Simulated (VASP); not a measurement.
# Nb3Ru (Fm-3m) in VASP: single point with PBEsol

Aim: the single point of Nb3Ru with PBEsol.

All numbers are computed with VASP 6.6.1; they aren't measurements. Logs are shortened: lines on timing, memory, paths and dates and some standing lists are left out, and cuts for length are marked.

## Step 1: The cell of the first run

It takes space group Fm-3m (No. 225, cubic). The conventional cell has a = 6.385 Å, b = 6.385 Å, c = 6.385 Å, α = 90.00°, β = 90.00°, γ = 90.00°. Nb (site symmetry -43m) has 10 Nb at 2.76 to 3.19 Å and 4 Ru at 2.76 Å within 3.6 Å. Nb (site symmetry m-3m) has 8 Nb at 2.76 Å and 6 Ru at 3.19 Å within 3.6 Å. Within 3.6 Å of Ru (site symmetry m-3m) lie 14 Nb at 2.76 to 3.19 Å.

## Step 2: Single point, PBEsol

File INCAR:

```
PREC = Accurate ; ENCUT = 500
EDIFF = 1E-6 ; ISMEAR = 1
SIGMA = 0.05 ; LREAL = False
LASPH = True ; NELM = 120
ALGO = Normal ; ISIF = 2
LWAVE = False ; LCHARG = False
GGA = PS ; NBANDS = 34
GGA_COMPAT = False
```

File KPOINTS:

```
Automatic mesh
0
Gamma
  7 7 7
```

File POSCAR:

```
Nb3Ru
1.0
    0.0000000000      3.1925534475      3.1925534475
    3.1925534475      0.0000000000      3.1925534475
    3.1925534475      3.1925534475      0.0000000000
Nb Ru
3 1
Direct
    0.2500000000      0.2500000000      0.2500000000
    0.7500000000      0.7500000000      0.7500000000
    0.5000000000      0.5000000000      0.5000000000
    0.0000000000      0.0000000000      0.0000000000
```

Potentials or basis: VASP PAW PBE potentials, release 64 (Nb_sv, Ru_pv).

Run with:

```console
$ cat potpaw_PBE.64/Nb_sv/POTCAR potpaw_PBE.64/Ru_pv/POTCAR > POTCAR
$ mpirun -np 1 vasp_std > vasp.out
```

OUTCAR:

```text
PREC = Accurate
   ENCUT = 500
   EDIFF = 1E-6
   ISMEAR = 1
   LREAL = False
   LASPH = True
   NELM = 120
   ISIF = 2
   GGA = PS

 ion  position               nearest neighbor table
   1  0.250  0.250  0.250-   4 2.76   4 2.76   4 2.76   3 2.76   4 2.76   3 2.76   3 2.76   3 2.76

   2  0.750  0.750  0.750-   3 2.76   3 2.76   3 2.76   3 2.76   4 2.76   4 2.76   4 2.76   4 2.76

   3  0.500  0.500  0.500-   1 2.76   1 2.76   1 2.76   1 2.76   2 2.76   2 2.76   2 2.76   2 2.76
                             4 3.19   4 3.19   4 3.19   4 3.19   4 3.19   4 3.19
   4  0.000  0.000  0.000-   2 2.76   2 2.76   2 2.76   1 2.76   2 2.76   1 2.76   1 2.76   1 2.76
                             3 3.19   3 3.19   3 3.19   3 3.19   3 3.19   3 3.19

  LATTYP: Found a face centered cubic cell.
 ALAT       =     6.3851068950

  Lattice vectors:

 A1 = (   0.0000000000,   3.1925534475,   3.1925534475)
 A2 = (   3.1925534475,   0.0000000000,   3.1925534475)
 A3 = (   3.1925534475,   3.1925534475,   0.0000000000)

Analysis of symmetry for initial positions (statically):
=====================================================================
 Subroutine PRICEL returns:
 Original cell was already a primitive cell.

 Routine SETGRP: Setting up the symmetry group for a
 face centered cubic supercell.

 Subroutine GETGRP returns: Found 48 space group operations
 (whereof 48 operations were pure point group operations)
 out of a pool of 48 trial point group operations.

The static configuration has the point symmetry O_h .

Analysis of symmetry for dynamics (positions and initial velocities):
=====================================================================
 Subroutine PRICEL returns:
 Original cell was already a primitive cell.

 Routine SETGRP: Setting up the symmetry group for a
 face centered cubic supercell.

 Subroutine GETGRP returns: Found 48 space group operations
 (whereof 48 operations were pure point group operations)
 out of a pool of 48 trial point group operations.

The dynamic configuration has the point symmetry O_h .

 Subroutine INISYM returns: Found 48 space group operations
 (whereof 48 operations are pure point group operations),
 and found     1 'primitive' translations

----------------------------------------------------------------------------------------

                                     Primitive cell

[... 87 lines left out ...]
   ENCUT  =  500.0 eV  36.75 Ry    6.06 a.u.   8.23  8.23  8.23*2*pi/ulx,y,z
   NELM   =    120;   NELMIN=  2; NELMDL= -5     # of ELM steps
   EDIFF  = 0.1E-05   stopping-criterion for ELM
   LREAL  =      F    real-space projection
   EDIFFG = 0.1E-04   stopping-criterion for IOM
   NSW    =      0    number of steps for IOM
   IBRION =     -1    ionic relax: 0-MD 1-quasi-New 2-CG
   NFREE  =      0    steps in history (QN), initial steepest desc. (CG)
   ISIF   =      2    stress and relaxation
   ISYM   =      2    0-nonsym 1-usesym 2-fastsym
   POTIM  = 0.5000    time-step for ionic-motion
   TEBEG  =    0.0;   TEEND  =   0.0 temperature during run
   PSTRESS=    0.0 pullay stress
   NELECT =      53.0000    total number of electrons
   NUPDOWN=      -1.0000    fix difference up-down
   EMIN   =  10.00;   EMAX   =-10.00  energy-range for DOS
   EFERMI =   0.00;   METHOD = LEGACY
   ISMEAR =     1;   SIGMA  =   0.05  broadening in eV -4-tet -1-fermi 0-gaus
   EFERMI_NEDOS =   21; number of points for ismear=-14 and -15
   IALGO  =     38    algorithm
   IMIX   =      4    mixing-type and parameters
     AMIX     =   0.40;   BMIX     =  1.00
     AMIX_MAG =   1.60;   BMIX_MAG =  1.00
  volume/ion in A,a.u.               =      16.27       109.79
  Fermi-wavevector in a.u.,A,eV,Ry     =   1.528804  2.889022 31.800123  2.337243
  Thomas-Fermi vector in A             =   2.636513
   LORBIT       =      0    0 simple, 1 ext, 2 COOP (PROOUT), +10 PAW based schemes
   GGA     = PS    functional components
   LHFCALC =     F    Hartree Fock is set to
   AEXX    =    0.0000 exact exchange contribution
   IVDW    =     0    specifies the selected vdW correction
   LEPSILON=     F    determine dielectric tensor
   LRPA    =     F    only Hartree local field effects (RPA)
 non-spin polarized calculation
 Methfessel and Paxton  Order N= 1 SIGMA  =   0.05
  energy-cutoff  :      500.00
  volume of cell :       65.08
 maximum number of plane-waves:      1673
 NGX is ok and might be reduce to    36
   NGX = 17   NGY = 17   NGZ = 17

 number of electron      52.9999999 magnetization

 Free energy of the ion-electron system (eV)
  ---------------------------------------------------
  ext. energy  EPLUGINS =         0.00000000
  ---------------------------------------------------
  free energy    TOTEN  =       -43.85208334 eV

  energy without entropy =      -43.85048729  energy(sigma->0) =      -43.85155132

 E-fermi :  12.0592     XC(G=0): -13.1831

 val. band max:       12.0406620613   @ k =  -0.4286   0.2857   0.0000
 cond. band min:      12.0627503188   @ k =   0.4286   0.2857   0.0000
 fundamental gap:      0.0220882576
 Fermi energy:        12.0592311059

 k-point     1 :       0.0000    0.0000    0.0000
  band No.  band energies     occupation
      1     -42.5029      2.00000
      2     -42.3379      2.00000
      3     -41.8086      2.00000
      4     -30.5620      2.00000
      5     -30.5620      2.00000
      6     -30.5620      2.00000
[... 729 lines left out ...]
     33      15.4816      0.00000
     34      15.6209      0.00000

------------------------ aborting loop because EDIFF is reached ----------------------------------------

  FORCE on cell =-STRESS in cart. coord.  units (eV):
  Direction    XX          YY          ZZ          XY          YZ          ZX
  --------------------------------------------------------------------------------------
  -------------------------------------------------------------------------------------
  Total       -0.1195649     -0.1195649     -0.1195649     -0.0000000     -0.0000000      0.0000000
  in kB       -2.9435385     -2.9435385     -2.9435385     -0.0000000     -0.0000000      0.0000000
  external PRESSURE =      -2.9435385 kB  Pullay stress =       0.0000000 kB

 VOLUME and BASIS-vectors are now :
 -----------------------------------------------------------------------------
  energy-cutoff  :      500.00
  volume of cell :       65.08
      direct lattice vectors                 reciprocal lattice vectors
     0.000000000  3.192553447  3.192553447    -0.156614449  0.156614449  0.156614449
     3.192553447  0.000000000  3.192553447     0.156614449 -0.156614449  0.156614449
     3.192553447  3.192553447  0.000000000     0.156614449  0.156614449 -0.156614449

 POSITION                                       TOTAL-FORCE (eV/Angst)
 -----------------------------------------------------------------------------------
      1.59628      1.59628      1.59628        -0.000000     -0.000000     -0.000000
      4.78883      4.78883      4.78883         0.000000      0.000000      0.000000
      3.19255      3.19255      3.19255        -0.000000      0.000000     -0.000000
      0.00000      0.00000      0.00000        -0.000000      0.000000     -0.000000
 -----------------------------------------------------------------------------------
    total drift:                                0.000000      0.000000      0.000000

  FREE ENERGIE OF THE ION-ELECTRON SYSTEM (eV)
  ---------------------------------------------------
  free  energy   TOTEN  =       -43.8520833440 eV

  energy  without entropy=      -43.8504872861  energy(sigma->0) =      -43.85155132
```

Wall time 80 s (1 thread of Intel Xeon (Emerald Rapids), shared host); peak memory 0.22 GiB.

Results:

* Free energy: -43.8521 eV
* Pressure: -0.3 GPa
* Band gap on the k mesh: zero (an odd number of electrons rules out a gap without spin polarisation)

Levels at points of the mesh, in eV from the Fermi level:
```tsv
k point	band 24	band 25	band 26	band 27	band 28	band 29	band 30	band 31
(0.00, 0.00, 0.00)	-1.78	-0.34	-0.34	-0.34	0.97	0.97	3.82	3.82
```

Caveat: the PAW data sets were made with another functional, which shifts forces and pressure a little.

The gap in the log of VASP goes by the Fermi energy; the results here count the filled bands.